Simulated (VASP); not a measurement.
# CaAlSiH (P3m1) in VASP: notebook

Runs on CaAlSiH. Level: r2SCAN. Tasks: single point.

Everything below comes from runs of VASP 6.6.1. Logs are shortened: lines on timing, memory, paths and dates and some standing lists are left out, and cuts for length are marked.

## (1) The cell of the first run

Symmetry: P3m1, No. 156, trigonal system. Conventional cell: a = 4.167 Å, b = 4.167 Å, c = 4.692 Å, α = 90.00°, β = 90.00°, γ = 120.00°. Ca (site symmetry 3m) has 3 H at 2.44 Å and 3 Si at 3.16 Å and 3 Al at 3.23 Å within 3.3 Å. Within 2.3 Å of Al (site symmetry 3m) lie 1 H at 1.73 Å. Within 3.3 Å of Si (site symmetry 3m) lie 3 Al at 2.46 Å and 3 Ca at 3.16 Å and 3 H at 3.28 Å. H (site symmetry 3m) has 1 Al at 1.73 Å within 2.3 Å.

## (2) Single point, r2SCAN (film at in-plane strain +0.01)

POSCAR reads:

```
CaAlSiH
1.0
    4.1671837727      0.0000000000      0.0000000000
   -2.0835918864      3.6088870094      0.0000000000
    0.0000000000      0.0000000000      4.6915056269
Ca Al Si H
1 1 1 1
Direct
    0.0000000000      0.0000000000      0.9990204417
    0.6666666667      0.3333333333      0.4573830054
    0.3333333333      0.6666666667      0.5624262970
    0.6666666667      0.3333333333      0.0878702558
```

INCAR.step1 reads:

```
SYSTEM = CaAlSiH
PREC = Accurate ; ENCUT = 550
ISMEAR = 0 ; SIGMA = 0.01
LREAL = .False. ; LASPH = .True.
NELM = 120 ; NBANDS = 17
GGA = PE ; ALGO = Normal
EDIFF = 1E-5 ; LWAVE = .True.
LCHARG = .False. ; GGA_COMPAT = .False.
```

INCAR.step2 reads:

```
SYSTEM = CaAlSiH
PREC = Accurate ; ENCUT = 550
EDIFF = 1E-6 ; ISMEAR = 0
SIGMA = 0.01 ; LREAL = .False.
LASPH = .True. ; NELM = 120
ALGO = Normal ; ISIF = 2
LWAVE = .False. ; LCHARG = .False.
METAGGA = R2SCAN ; LMIXTAU = .True.
NBANDS = 17 ; ISTART = 1
GGA_COMPAT = .False.
```

KPOINTS reads:

```
regular mesh
0
Gamma
  6 6 4
  0 0 0
```

Potentials or basis: VASP PAW PBE potentials, release 64 (Ca_sv, Al, Si, H).

On the command line:

```bash
$ cat potpaw_PBE.64/Ca_sv/POTCAR potpaw_PBE.64/Al/POTCAR potpaw_PBE.64/Si/POTCAR potpaw_PBE.64/H/POTCAR > POTCAR
$ cp INCAR.step1 INCAR
$ mpirun -np 1 vasp_std > vasp.out
$ cp INCAR.step2 INCAR
$ mpirun -np 1 vasp_std > vasp.out
```

OUTCAR:

```text
SYSTEM = CaAlSiH
   PREC = Accurate
   ENCUT = 550
   EDIFF = 1E-6
   ISMEAR = 0
   LREAL = .False.
   LASPH = .True.
   NELM = 120
   ISIF = 2
   METAGGA = R2SCAN
   ISTART = 1

 ion  position               nearest neighbor table
   1  0.000  0.000  0.999-   3 3.16   3 3.16   3 3.16   2 3.23   2 3.23   2 3.23
   2  0.667  0.333  0.457-   4 1.73   3 2.46   3 2.46   3 2.46   1 3.23   1 3.23   1 3.23
   3  0.333  0.667  0.562-   2 2.46   2 2.46   2 2.46   1 3.16   1 3.16   1 3.16
   4  0.667  0.333  0.088-   2 1.73

  LATTYP: Found a hexagonal cell.
 ALAT       =     4.1671837727
 C/A-ratio  =     1.1258216299

  Lattice vectors:

 A1 = (   4.1671837727,   0.0000000000,   0.0000000000)
 A2 = (  -2.0835918864,   3.6088870094,   0.0000000000)
 A3 = (   0.0000000000,   0.0000000000,   4.6915056269)

Analysis of symmetry for initial positions (statically):
=====================================================================
 Subroutine PRICEL returns:
 Original cell was already a primitive cell.

 Routine SETGRP: Setting up the symmetry group for a
 hexagonal supercell.

 Subroutine GETGRP returns: Found  6 space group operations
 (whereof  6 operations were pure point group operations)
 out of a pool of 24 trial point group operations.

The static configuration has the point symmetry C_3v.

Analysis of symmetry for dynamics (positions and initial velocities):
=====================================================================
 Subroutine PRICEL returns:
 Original cell was already a primitive cell.

 Routine SETGRP: Setting up the symmetry group for a
 hexagonal supercell.

 Subroutine GETGRP returns: Found  6 space group operations
 (whereof  6 operations were pure point group operations)
 out of a pool of 24 trial point group operations.

The dynamic configuration has the point symmetry C_3v.

 Subroutine INISYM returns: Found  6 space group operations
 (whereof  6 operations are pure point group operations),
 and found     1 'primitive' translations

----------------------------------------------------------------------------------------

                                     Primitive cell

  volume of cell :      70.5551

  direct lattice vectors                    reciprocal lattice vectors
     4.167183773  0.000000000  0.000000000     0.239970218  0.138546870  0.000000000
    -2.083591886  3.608887009  0.000000000     0.000000000  0.277093740  0.000000000
     0.000000000  0.000000000  4.691505627     0.000000000  0.000000000  0.213151188

  length of vectors
     4.167183773  4.167183773  4.691505627     0.277093740  0.277093740  0.213151188

  position of ions in fractional coordinates (direct lattice)
     0.000000000  0.000000000  0.999020442
     0.666666667  0.333333333  0.457383005
     0.333333333  0.666666667  0.562426297
     0.666666667  0.333333333  0.087870256

  ion indices of the primitive-cell ions
   primitive index   ion index
                 1           1
                 2           2
                 3           3
                 4           4

----------------------------------------------------------------------------------------

 KPOINTS: regular mesh

Automatic generation of k-mesh.
 Grid dimensions read from file:
 generate k-points for:    6    6    4

 Generating k-lattice:

  Cartesian coordinates                     Fractional coordinates (reciprocal lattice)
     0.039995036  0.023091145  0.000000000     0.166666667  0.000000000  0.000000000
     0.000000000  0.046182290  0.000000000     0.000000000  0.166666667  0.000000000
     0.000000000  0.000000000  0.053287797     0.000000000  0.000000000  0.250000000

  Length of vectors
     0.046182290  0.046182290  0.053287797

  Shift w.r.t. Gamma in fractional coordinates (k-lattice)
     0.000000000  0.000000000  0.000000000

 Subroutine IBZKPT returns following result:
 ===========================================

 Found     24 irreducible k-points:

 Following reciprocal coordinates:
            Coordinates               Weight
  0.000000  0.000000  0.000000      1.000000
  0.166667  0.000000  0.000000      6.000000
  0.333333  0.000000  0.000000      6.000000
  0.500000  0.000000  0.000000      3.000000
  0.166667  0.166667  0.000000      6.000000
  0.333333  0.166667  0.000000     12.000000
[... 16 lines left out ...]
  0.333333  0.166667  0.500000     12.000000
  0.333333  0.333333  0.500000      2.000000
   k-points           NKPTS =     24   k-points in BZ     NKDIM =     24   number of bands    NBANDS=     17
   number of dos      NEDOS =    301   number of ions     NIONS =      4
   total plane-waves  NPLWV =  36864
   dimension x,y,z NGX =    32 NGY =   32 NGZ =   36
   dimension x,y,z NGXF=    64 NGYF=   64 NGZF=   72
   ions per type =               1   1   1   1
   NGX,Y,Z   is equivalent  to a cutoff of  12.77, 12.77, 12.76 a.u.
   NGXF,Y,Z  is equivalent  to a cutoff of  25.53, 25.53, 25.51 a.u.
 SYSTEM =  CaAlSiH
   PREC   = accura    normal or accurate (medium, high low for compatibility)
   ISTART =      1    job   : 0-new  1-cont  2-samecut
   ICHARG =      0    charge: 1-file 2-atom 10-const
   ISPIN  =      1    spin polarized calculation?
   LNONCOLLINEAR =      F non collinear calculations
   LSORBIT =      F    spin-orbit coupling
   LASPH  =      T    aspherical Exc in radial PAW
   ENCUT  =  550.0 eV  40.42 Ry    6.36 a.u.   7.97  7.97  8.97*2*pi/ulx,y,z
   NELM   =    120;   NELMIN=  2; NELMDL=  0     # of ELM steps
   EDIFF  = 0.1E-05   stopping-criterion for ELM
   LREAL  =      F    real-space projection
   EDIFFG = 0.1E-04   stopping-criterion for IOM
   NSW    =      0    number of steps for IOM
   IBRION =     -1    ionic relax: 0-MD 1-quasi-New 2-CG
   NFREE  =      0    steps in history (QN), initial steepest desc. (CG)
   ISIF   =      2    stress and relaxation
   ISYM   =      2    0-nonsym 1-usesym 2-fastsym
   POTIM  = 0.5000    time-step for ionic-motion
   TEBEG  =    0.0;   TEEND  =   0.0 temperature during run
   PSTRESS=    0.0 pullay stress
   NELECT =      18.0000    total number of electrons
   NUPDOWN=      -1.0000    fix difference up-down
   EMIN   =  10.00;   EMAX   =-10.00  energy-range for DOS
   EFERMI =   0.00;   METHOD = LEGACY
   ISMEAR =     0;   SIGMA  =   0.01  broadening in eV -4-tet -1-fermi 0-gaus
   EFERMI_NEDOS =   21; number of points for ismear=-14 and -15
   IALGO  =     38    algorithm
   IMIX   =      4    mixing-type and parameters
     AMIX     =   0.40;   BMIX     =  1.00
     AMIX_MAG =   1.60;   BMIX_MAG =  1.00
  volume/ion in A,a.u.               =      17.64       119.03
  Fermi-wavevector in a.u.,A,eV,Ry     =   1.038300  1.962103 14.667996  1.078067
  Thomas-Fermi vector in A             =   2.172778
   LORBIT       =      0    0 simple, 1 ext, 2 COOP (PROOUT), +10 PAW based schemes
   METAGGA = R2SCAN    functional components
   LHFCALC =     F    Hartree Fock is set to
   AEXX    =    0.0000 exact exchange contribution
   IVDW    =     0    specifies the selected vdW correction
   LEPSILON=     F    determine dielectric tensor
   LRPA    =     F    only Hartree local field effects (RPA)
 non-spin polarized calculation
 Gauss-broadening in eV      SIGMA  =   0.01
  energy-cutoff  :      550.00
  volume of cell :       70.56
 maximum number of plane-waves:      2082
   NGX = 15   NGY = 15   NGZ = 17

 number of electron      18.0000000 magnetization

 Free energy of the ion-electron system (eV)
  ---------------------------------------------------
  ext. energy  EPLUGINS =         0.00000000
  ---------------------------------------------------
  free energy    TOTEN  =       -27.86144504 eV

  energy without entropy =      -27.86144504  energy(sigma->0) =      -27.86144504

 E-fermi :   4.9081     XC(G=0):  -9.7914

 val. band max:        4.7647732298   @ k =   0.0000   0.0000   0.5000
 cond. band min:       5.3626670887   @ k =   0.5000   0.0000   0.0000
 fundamental gap:      0.5978938589
 Fermi energy:         4.9081068184

 k-point     1 :       0.0000    0.0000    0.0000
  band No.  band energies     occupation
      1     -38.1999      2.00000
      2     -18.3875      2.00000
      3     -18.2871      2.00000
      4     -18.2871      2.00000
      5      -5.5472      2.00000
      6       0.0219      2.00000
[... 9 lines left out ...]
     16       9.1167      0.00000
     17       9.4206      0.00000

 k-point     2 :       0.1667    0.0000    0.0000
  band No.  band energies     occupation
      1     -38.1988      2.00000
      2     -18.3847      2.00000
      3     -18.3058      2.00000
      4     -18.2911      2.00000
      5      -5.2394      2.00000
      6      -0.1617      2.00000
[... 9 lines left out ...]
     16       9.7473      0.00000
     17      10.0011      0.00000

 k-point     3 :       0.3333    0.0000    0.0000
  band No.  band energies     occupation
      1     -38.1966      2.00000
      2     -18.3790      2.00000
      3     -18.3427      2.00000
      4     -18.2989      2.00000
      5      -4.3729      2.00000
      6      -1.1143      2.00000
[... 9 lines left out ...]
     16      10.8874      0.00000
     17      11.3905      0.00000

 k-point     4 :       0.5000    0.0000    0.0000
  band No.  band energies     occupation
      1     -38.1955      2.00000
      2     -18.3763      2.00000
      3     -18.3609      2.00000
      4     -18.3028      2.00000
      5      -3.4722      2.00000
      6      -2.2082      2.00000
[... 9 lines left out ...]
     16      11.2635      0.00000
     17      12.3420      0.00000
[... 343 lines left out ...]
      1     -38.1968      2.00000
      2     -18.3963      2.00000
      3     -18.3275      2.00000
      4     -18.2989      2.00000
      5      -4.1287      2.00000
      6      -1.3907      2.00000
[... 9 lines left out ...]
     16      10.2403      0.00000
     17      10.7545      0.00000

 k-point    23 :       0.3333    0.1667    0.5000
  band No.  band energies     occupation
      1     -38.1951      2.00000
      2     -18.3904      2.00000
      3     -18.3483      2.00000
      4     -18.3105      2.00000
      5      -3.3123      2.00000
      6      -1.3959      2.00000
[... 9 lines left out ...]
     16      10.0961      0.00000
     17      11.0465      0.00000

 k-point    24 :       0.3333    0.3333    0.5000
  band No.  band energies     occupation
      1     -38.1946      2.00000
      2     -18.3885      2.00000
      3     -18.3399      2.00000
      4     -18.3298      2.00000
      5      -2.7982      2.00000
      6      -1.7296      2.00000
[... 9 lines left out ...]
     16      10.3678      0.00000
     17      10.5900      0.00000

------------------------ aborting loop because EDIFF is reached ----------------------------------------

  FORCE on cell =-STRESS in cart. coord.  units (eV):
  Direction    XX          YY          ZZ          XY          YZ          ZX
  --------------------------------------------------------------------------------------
  -------------------------------------------------------------------------------------
  Total       -0.7969169     -0.7969169      0.0115358      0.0000000      0.0000000      0.0000000
  in kB      -18.0965366    -18.0965366      0.2619581      0.0000000      0.0000000      0.0000000
  external PRESSURE =     -11.9770384 kB  Pullay stress =       0.0000000 kB

 VOLUME and BASIS-vectors are now :
 -----------------------------------------------------------------------------
  energy-cutoff  :      550.00
  volume of cell :       70.56
      direct lattice vectors                 reciprocal lattice vectors
     4.167183773  0.000000000  0.000000000     0.239970218  0.138546870  0.000000000
    -2.083591886  3.608887009  0.000000000     0.000000000  0.277093740  0.000000000
     0.000000000  0.000000000  4.691505627     0.000000000  0.000000000  0.213151188

 POSITION                                       TOTAL-FORCE (eV/Angst)
 -----------------------------------------------------------------------------------
      0.00000      0.00000      4.68691        -0.000000      0.000000      0.003253
      2.08359      1.20296      2.14581         0.000000      0.000000     -0.005558
     -0.00000      2.40592      2.63863        -0.000000      0.000000     -0.013048
      2.08359      1.20296      0.41224        -0.000000     -0.000000      0.015353
 -----------------------------------------------------------------------------------
    total drift:                               -0.000000     -0.000000     -0.006095

  FREE ENERGIE OF THE ION-ELECTRON SYSTEM (eV)
  ---------------------------------------------------
  free  energy   TOTEN  =       -27.8614450436 eV

  energy  without entropy=      -27.8614450436  energy(sigma->0) =      -27.86144504
```

Run time: 1.8 min. Hardware: 1 thread of Intel Xeon 8481C, shared host; peak memory 0.22 GiB.

Results:

```yaml
Free_energy: -27.8614 eV
Pressure: -1.2 GPa
Largest_force: 0.015 eV/Å
Band_gap_on_the_k_mesh: 0.60 eV (least direct gap 1.38 eV)
```

Forces on the atoms (eV/Å):
```
Ca   0.000  0.000  0.003
Al   0.000  0.000 -0.006
Si   0.000  0.000 -0.013
H    0.000  0.000  0.015
```

Caveat: the cell differs from its parent crystal (film at in-plane strain +0.01); the PAW data sets were made with another functional, which shifts forces and pressure a little. A k mesh can miss the band edges.

## (3) Single point, r2SCAN (in-plane strain +0.02)

POSCAR reads:

```
CaAlSiH
1.0
    4.2084430180      0.0000000000      0.0000000000
   -2.1042215090      3.6446185639      0.0000000000
    0.0000000000      0.0000000000      4.6749141624
Ca Al Si H
1 1 1 1
Direct
    0.0000000000      0.0000000000      0.9975880599
    0.6666666667      0.3333333333      0.4553274820
    0.3333333333      0.6666666667      0.5646241082
    0.6666666667      0.3333333333      0.0891603500
```

INCAR.step1 reads:

```
SYSTEM = CaAlSiH
  PREC = Accurate
  ENCUT = 550
  ISMEAR = 0
  SIGMA = 0.01
  LREAL = .False.
  LASPH = .True.
  NELM = 120
  NBANDS = 17
  GGA = PE
  ALGO = Normal
  EDIFF = 1E-5
  LWAVE = .True.
  LCHARG = .False.
  GGA_COMPAT = .False.
```

INCAR.step2 reads:

```
SYSTEM = CaAlSiH
  PREC = Accurate
  ENCUT = 550
  EDIFF = 1E-6
  ISMEAR = 0
  SIGMA = 0.01
  LREAL = .False.
  LASPH = .True.
  NELM = 120
  ALGO = Normal
  ISIF = 2
  LWAVE = .False.
  LCHARG = .False.
  METAGGA = R2SCAN
  LMIXTAU = .True.
  NBANDS = 17
  ISTART = 1
  GGA_COMPAT = .False.
```

KPOINTS reads:

```
Automatic mesh
0
Gamma
  6 6 4
  0 0 0
```

Potentials or basis: VASP PAW PBE potentials, release 64 (Ca_sv, Al, Si, H).

On the command line:

```bash
$ cat potpaw_PBE.64/Ca_sv/POTCAR potpaw_PBE.64/Al/POTCAR potpaw_PBE.64/Si/POTCAR potpaw_PBE.64/H/POTCAR > POTCAR
$ cp INCAR.step1 INCAR
$ mpirun -np 1 vasp_std > vasp.out
$ cp INCAR.step2 INCAR
$ mpirun -np 1 vasp_std > vasp.out
```

Run time: 1.8 min. Hardware: 1 thread of Intel Xeon (Emerald Rapids), shared host; peak memory 0.21 GiB.

It converged, with:

```yaml
Free_energy: -27.8361 eV
Pressure: -2.3 GPa
Largest_force: 0.156 eV/Å
Band_gap_on_the_k_mesh: 0.59 eV (least direct gap 1.27 eV)
```

Forces on the atoms (eV/Å):
```
Ca   0.000  0.000  0.006
Al   0.000  0.000  0.156
Si   0.000  0.000 -0.081
H    0.000  0.000 -0.082
```

Stress tensor (GPa, compression positive):
```
-3.65  0.00  0.00
 0.00 -3.65  0.00
 0.00  0.00  0.30
```

Levels at points of the mesh, in eV from the valence-band top:
```
           k point  band 5  band 6  band 7  band 8  band 9  band 10  band 11  band 12  band 13  band 14
(0.00, 0.00, 0.00)  -10.20   -4.72   -1.68   -0.91   -0.91     1.73     2.77     2.77     3.81     3.81
(0.50, 0.00, 0.00)   -8.18   -6.94   -3.32   -1.93   -0.68     0.59     2.43     2.87     2.91     4.59
(0.00, 0.00, 0.50)   -9.51   -6.68   -0.46   -0.46    0.00     1.62     1.62     2.54     2.59     2.59
(0.50, 0.00, 0.50)   -7.96   -6.25   -4.79   -2.08   -2.04     1.30     3.19     4.26     4.45     4.73
```

Caveat: the cell differs from its parent crystal (in-plane strain +0.02); the PAW data sets were made with another functional, which shifts forces and pressure a little.
